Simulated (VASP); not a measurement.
# FeSi2 (Linzhiite) (P4/mmm) in VASP: notebook

Runs on FeSi2 (Linzhiite). Level: PBEsol. Tasks: single point, relaxation of cell and atoms.

Program: VASP 6.6.1. These are calculated values, not measurements. Logs are shortened: lines on timing, memory, paths and dates and some standing lists are left out, and cuts for length are marked.

## 1. The cell of the first run

The structure is tetragonal, space group P4/mmm (No. 123). Conventional cell: a = 2.676 Å, b = 2.676 Å, c = 5.105 Å, α = 90.00°, β = 90.00°, γ = 90.00°. Around Fe (site symmetry 4/mmm) lie 8 Si at 2.35 Å and 4 Fe at 2.68 Å. Si (site symmetry 4mm) has 5 Si at 2.33 to 2.68 Å and 4 Fe at 2.35 Å as nearest neighbours.

## 2. Single point, PBEsol (cell and atoms relaxed tightly for phonons)

Input file INCAR:

```
PREC = Accurate
ENCUT = 520
EDIFF = 1E-6
ISMEAR = 1
SIGMA = 0.2
LREAL = False
LASPH = True
NELM = 100
ALGO = Normal
ISIF = 2
LWAVE = False
LCHARG = False
GGA = PS
NBANDS = 15
```

Input file KPOINTS:

```
regular mesh
0
Gamma
  18 18 10
```

Input file POSCAR:

```
FeSi2
1.0
    2.6759102141      0.0000000000      0.0000000000
    0.0000000000      2.6759102141      0.0000000000
    0.0000000000      0.0000000000      5.1053430354
Fe Si
1 2
Direct
    0.0000000000      0.0000000000      0.0000000000
    0.5000000000      0.5000000000      0.2718494962
    0.5000000000      0.5000000000      0.7281505038
```

Potentials or basis: VASP PAW PBE potentials, release 64 (Fe, Si).

Run with:

```bash
> cat potpaw_PBE.64/Fe/POTCAR potpaw_PBE.64/Si/POTCAR > POTCAR
> mpirun -np 1 vasp_std > vasp.out
```

OUTCAR:

```text
PREC = Accurate
   ENCUT = 520
   EDIFF = 1E-6
   ISMEAR = 1
   LREAL = False
   LASPH = True
   NELM = 100
   ISIF = 2
   GGA = PS

 ion  position               nearest neighbor table
   1  0.000  0.000  0.000-   2 2.35   3 2.35   2 2.35   3 2.35   2 2.35   3 2.35   2 2.35   3 2.35

   2  0.500  0.500  0.272-   3 2.33   1 2.35   1 2.35   1 2.35   1 2.35   3 2.78
   3  0.500  0.500  0.728-   2 2.33   1 2.35   1 2.35   1 2.35   1 2.35   2 2.78

  LATTYP: Found a simple tetragonal cell.
 ALAT       =     2.6759102141
 C/A-ratio  =     1.9078902605

  Lattice vectors:

 A1 = (   2.6759102141,   0.0000000000,   0.0000000000)
 A2 = (   0.0000000000,   2.6759102141,   0.0000000000)
 A3 = (   0.0000000000,   0.0000000000,   5.1053430354)

Analysis of symmetry for initial positions (statically):
=====================================================================
 Subroutine PRICEL returns:
 Original cell was already a primitive cell.

 Routine SETGRP: Setting up the symmetry group for a
 simple tetragonal supercell.

 Subroutine GETGRP returns: Found 16 space group operations
 (whereof 16 operations were pure point group operations)
 out of a pool of 16 trial point group operations.

The static configuration has the point symmetry D_4h.

Analysis of symmetry for dynamics (positions and initial velocities):
=====================================================================
 Subroutine PRICEL returns:
 Original cell was already a primitive cell.

 Routine SETGRP: Setting up the symmetry group for a
 simple tetragonal supercell.

 Subroutine GETGRP returns: Found 16 space group operations
 (whereof 16 operations were pure point group operations)
 out of a pool of 16 trial point group operations.

The dynamic configuration has the point symmetry D_4h.

 Subroutine INISYM returns: Found 16 space group operations
 (whereof 16 operations are pure point group operations),
 and found     1 'primitive' translations

----------------------------------------------------------------------------------------

                                     Primitive cell

  volume of cell :      36.5568

  direct lattice vectors                    reciprocal lattice vectors
     2.675910214  0.000000000  0.000000000     0.373704616  0.000000000  0.000000000
     0.000000000  2.675910214  0.000000000     0.000000000  0.373704616  0.000000000
     0.000000000  0.000000000  5.105343035     0.000000000  0.000000000  0.195873224

  length of vectors
     2.675910214  2.675910214  5.105343035     0.373704616  0.373704616  0.195873224

  position of ions in fractional coordinates (direct lattice)
     0.000000000  0.000000000  0.000000000
     0.500000000  0.500000000  0.271849496
     0.500000000  0.500000000  0.728150504

  ion indices of the primitive-cell ions
   primitive index   ion index
                 1           1
                 2           2
                 3           3

----------------------------------------------------------------------------------------

 KPOINTS: regular mesh

Automatic generation of k-mesh.
 Grid dimensions read from file:
 generate k-points for:   18   18   10

 Generating k-lattice:

  Cartesian coordinates                     Fractional coordinates (reciprocal lattice)
     0.020761368  0.000000000  0.000000000     0.055555556  0.000000000  0.000000000
     0.000000000  0.020761368  0.000000000     0.000000000  0.055555556  0.000000000
     0.000000000  0.000000000  0.019587322     0.000000000  0.000000000  0.100000000

  Length of vectors
     0.020761368  0.020761368  0.019587322

  Shift w.r.t. Gamma in fractional coordinates (k-lattice)
     0.000000000  0.000000000  0.000000000

 Subroutine IBZKPT returns following result:
 ===========================================

 Found    330 irreducible k-points:

 Following reciprocal coordinates:
            Coordinates               Weight
  0.000000  0.000000  0.000000      1.000000
  0.055556  0.000000  0.000000      4.000000
  0.111111  0.000000  0.000000      4.000000
  0.166667  0.000000  0.000000      4.000000
  0.222222  0.000000  0.000000      4.000000
  0.277778  0.000000  0.000000      4.000000
[... 16 lines left out ...]
  0.277778  0.111111  0.000000      8.000000
  0.333333  0.111111  0.000000      8.000000
 [... further k-points ...]
   k-points           NKPTS =    330   k-points in BZ     NKDIM =    330   number of bands    NBANDS=     15
   number of dos      NEDOS =    301   number of ions     NIONS =      3
   total plane-waves  NPLWV =  16000
   dimension x,y,z NGX =    20 NGY =   20 NGZ =   40
   dimension x,y,z NGXF=    40 NGYF=   40 NGZF=   80
   ions per type =               1   2
   NGX,Y,Z   is equivalent  to a cutoff of  12.43, 12.43, 13.03 a.u.
   NGXF,Y,Z  is equivalent  to a cutoff of  24.85, 24.85, 26.05 a.u.
 SYSTEM =  unknown system
   PREC   = accura    normal or accurate (medium, high low for compatibility)
   ISTART =      0    job   : 0-new  1-cont  2-samecut
   ICHARG =      2    charge: 1-file 2-atom 10-const
   ISPIN  =      1    spin polarized calculation?
   LNONCOLLINEAR =      F non collinear calculations
   LSORBIT =      F    spin-orbit coupling
   LASPH  =      T    aspherical Exc in radial PAW
   ENCUT  =  520.0 eV  38.22 Ry    6.18 a.u.   4.98  4.98  9.49*2*pi/ulx,y,z
   NELM   =    100;   NELMIN=  2; NELMDL= -5     # of ELM steps
   EDIFF  = 0.1E-05   stopping-criterion for ELM
   LREAL  =      F    real-space projection
   EDIFFG = 0.1E-04   stopping-criterion for IOM
   NSW    =      0    number of steps for IOM
   IBRION =     -1    ionic relax: 0-MD 1-quasi-New 2-CG
   NFREE  =      0    steps in history (QN), initial steepest desc. (CG)
   ISIF   =      2    stress and relaxation
   ISYM   =      2    0-nonsym 1-usesym 2-fastsym
   POTIM  = 0.5000    time-step for ionic-motion
   TEBEG  =    0.0;   TEEND  =   0.0 temperature during run
   PSTRESS=    0.0 pullay stress
   NELECT =      16.0000    total number of electrons
   NUPDOWN=      -1.0000    fix difference up-down
   EMIN   =  10.00;   EMAX   =-10.00  energy-range for DOS
   EFERMI =   0.00;   METHOD = LEGACY
   ISMEAR =     1;   SIGMA  =   0.20  broadening in eV -4-tet -1-fermi 0-gaus
   EFERMI_NEDOS =   21; number of points for ismear=-14 and -15
   IALGO  =     38    algorithm
   IMIX   =      4    mixing-type and parameters
     AMIX     =   0.40;   BMIX     =  1.00
     AMIX_MAG =   1.60;   BMIX_MAG =  1.00
  volume/ion in A,a.u.               =      12.19        82.23
  Fermi-wavevector in a.u.,A,eV,Ry     =   1.242965  2.348863 21.020477  1.544961
  Thomas-Fermi vector in A             =   2.377296
   LORBIT       =      0    0 simple, 1 ext, 2 COOP (PROOUT), +10 PAW based schemes
   GGA     = PS    functional components
   LHFCALC =     F    Hartree Fock is set to
   AEXX    =    0.0000 exact exchange contribution
   IVDW    =     0    specifies the selected vdW correction
   LEPSILON=     F    determine dielectric tensor
   LRPA    =     F    only Hartree local field effects (RPA)
 non-spin polarized calculation
 Methfessel and Paxton  Order N= 1 SIGMA  =   0.20
  energy-cutoff  :      520.00
  volume of cell :       36.56
 maximum number of plane-waves:      1008
 NGX is ok and might be reduce to    20
   NGX =  9   NGY =  9   NGZ = 19

 number of electron      16.0000001 magnetization

 Free energy of the ion-electron system (eV)
  ---------------------------------------------------
  ext. energy  EPLUGINS =         0.00000000
  ---------------------------------------------------
  free energy    TOTEN  =       -21.95096365 eV

  energy without entropy =      -21.95167633  energy(sigma->0) =      -21.95120121

 E-fermi :  10.0617     XC(G=0): -12.1280

 val. band max:       10.0553086623   @ k =   0.5000   0.3889   0.0000
 cond. band min:      10.0789043831   @ k =   0.3889   0.3889   0.3000
 fundamental gap:      0.0235957208
 Fermi energy:        10.0617453773

 k-point     1 :       0.0000    0.0000    0.0000
  band No.  band energies     occupation
      1      -3.9807      2.00000
      2       0.8440      2.00000
      3       2.0077      2.00000
      4       6.4263      2.00000
      5       8.3741      2.00000
      6       8.5374      2.00000
      7       8.5374      2.00000
      8       9.4244      2.00006
      9      14.6717      0.00000
     10      14.6717      0.00000
     11      16.6306      0.00000
     12      17.2014      0.00000
     13      18.0865      0.00000
     14      18.2529      0.00000
     15      19.7665      0.00000

 k-point     2 :       0.0556    0.0000    0.0000
  band No.  band energies     occupation
      1      -3.9174      2.00000
      2       0.8883      2.00000
      3       2.0686      2.00000
      4       6.4265      2.00000
      5       8.3719      2.00000
      6       8.4808      2.00000
      7       8.5493      2.00000
      8       9.3661      2.00001
      9      13.9294     -0.00000
     10      14.7609      0.00000
     11      16.7049      0.00000
     12      17.5783      0.00000
     13      17.6467      0.00000
     14      18.4300      0.00000
     15      19.7858      0.00000

 k-point     3 :       0.1111    0.0000    0.0000
  band No.  band energies     occupation
      1      -3.7279      2.00000
      2       1.0197      2.00000
      3       2.2502      2.00000
      4       6.4104      2.00000
      5       8.3179      2.00000
      6       8.3524      2.00000
      7       8.5840      2.00000
      8       9.2061      2.00000
      9      12.6433     -0.00000
     10      15.0163      0.00000
     11      16.5510      0.00000
     12      16.9542      0.00000
     13      17.7234      0.00000
     14      19.0222      0.00000
     15      19.8430      0.00000

 k-point     4 :       0.1667    0.0000    0.0000
  band No.  band energies     occupation
      1      -3.4147      2.00000
      2       1.2339      2.00000
      3       2.5482      2.00000
      4       6.3169      2.00000
      5       8.0666      2.00000
      6       8.2762      2.00000
      7       8.6377      2.00000
      8       8.9800      2.00000
      9      11.4555     -0.00000
     10      15.4095      0.00000
     11      15.4396      0.00000
     12      17.2980      0.00000
     13      17.4555      0.00000
     14      18.1152      0.00000
     15      19.9361      0.00000
[... 307 lines left out ...]
 k-point    22 :       0.2222    0.1111    0.0000
  band No.  band energies     occupation
      1      -2.7382      2.00000
      2       1.6999      2.00000
      3       3.1663      2.00000
      4       6.1506      2.00000
      5       7.5653      2.00000
      6       8.0174      2.00000
      7       8.5570      2.00000
      8       8.8046      2.00000
      9      10.7266     -0.00003
     10      13.7981     -0.00000
     11      14.5352      0.00000
     12      16.5693      0.00000
     13      17.7570      0.00000
     14      18.2018      0.00000
     15      19.5660      0.00000

 k-point    23 :       0.2778    0.1111    0.0000
  band No.  band energies     occupation
      1      -2.1976      2.00000
      2       2.0491      2.00000
      3       3.6455      2.00000
      4       5.5531      2.00000
      5       7.2189      2.00000
      6       7.8742      2.00000
      7       8.3194      2.00000
      8       8.9099      2.00000
      9      10.2729     -0.05996
     10      13.5741     -0.00000
     11      14.2269      0.00000
     12      15.2378      0.00000
     13      17.9518      0.00000
     14      18.7904      0.00000
     15      19.6728      0.00000

 k-point    24 :       0.3333    0.1111    0.0000
  band No.  band energies     occupation
      1      -1.5571      2.00000
      2       2.4342      2.00000
      3       4.1801      2.00000
      4       4.6634      2.00000
      5       6.8529      2.00000
      6       7.7751      2.00000
      7       8.0979      2.00000
      8       9.0167      2.00000
      9      10.1235      0.50376
     10      12.7461     -0.00000
     11      14.0766      0.00000
     12      14.7127      0.00000
     13      18.1868      0.00000
     14      19.4795      0.00000
     15      19.7206      0.00000

 [... further k-points ...]
[... 5 lines left out ...]
  --------------------------------------------------------------------------------------
  -------------------------------------------------------------------------------------
  Total        0.1190097      0.1190097      0.1472783      0.0000000      0.0000000     -0.0000000
  in kB        5.2158486      5.2158486      6.4547774      0.0000000      0.0000000     -0.0000000
  external PRESSURE =       5.6288248 kB  Pullay stress =       0.0000000 kB

 VOLUME and BASIS-vectors are now :
 -----------------------------------------------------------------------------
  energy-cutoff  :      520.00
  volume of cell :       36.56
      direct lattice vectors                 reciprocal lattice vectors
     2.675910214  0.000000000  0.000000000     0.373704616  0.000000000  0.000000000
     0.000000000  2.675910214  0.000000000     0.000000000  0.373704616  0.000000000
     0.000000000  0.000000000  5.105343035     0.000000000  0.000000000  0.195873224

 POSITION                                       TOTAL-FORCE (eV/Angst)
 -----------------------------------------------------------------------------------
      0.00000      0.00000      0.00000         0.000000      0.000000      0.000000
      1.33796      1.33796      1.38788         0.000000     -0.000000      0.030942
      1.33796      1.33796      3.71746         0.000000     -0.000000     -0.030942
 -----------------------------------------------------------------------------------
    total drift:                                0.000000      0.000000      0.000000

  FREE ENERGIE OF THE ION-ELECTRON SYSTEM (eV)
  ---------------------------------------------------
  free  energy   TOTEN  =       -21.9509636544 eV

  energy  without entropy=      -21.9516763300  energy(sigma->0) =      -21.95120121
```

It took 52 s on 1 thread of Intel Xeon 6975P-C (Granite Rapids), shared host; peak memory 0.28 GiB.

What came out:

```
Free energy            : -21.9510 eV
Pressure               : 0.6 GPa
Largest force          : 0.031 eV/Å
Band gap on the k mesh : none (metal or under the smearing width)
```

Forces in eV/Å, atoms in the order of the input:
```
Fe   0.000  0.000  0.000
Si   0.000  0.000  0.031
Si   0.000  0.000 -0.031
```

Caveat: the PAW data sets were made with another functional, which shifts forces and pressure a little. Spin polarisation is off, so any magnetic state and its effect on volume and gap are missing.

(Part 1 of 2 ends here.)
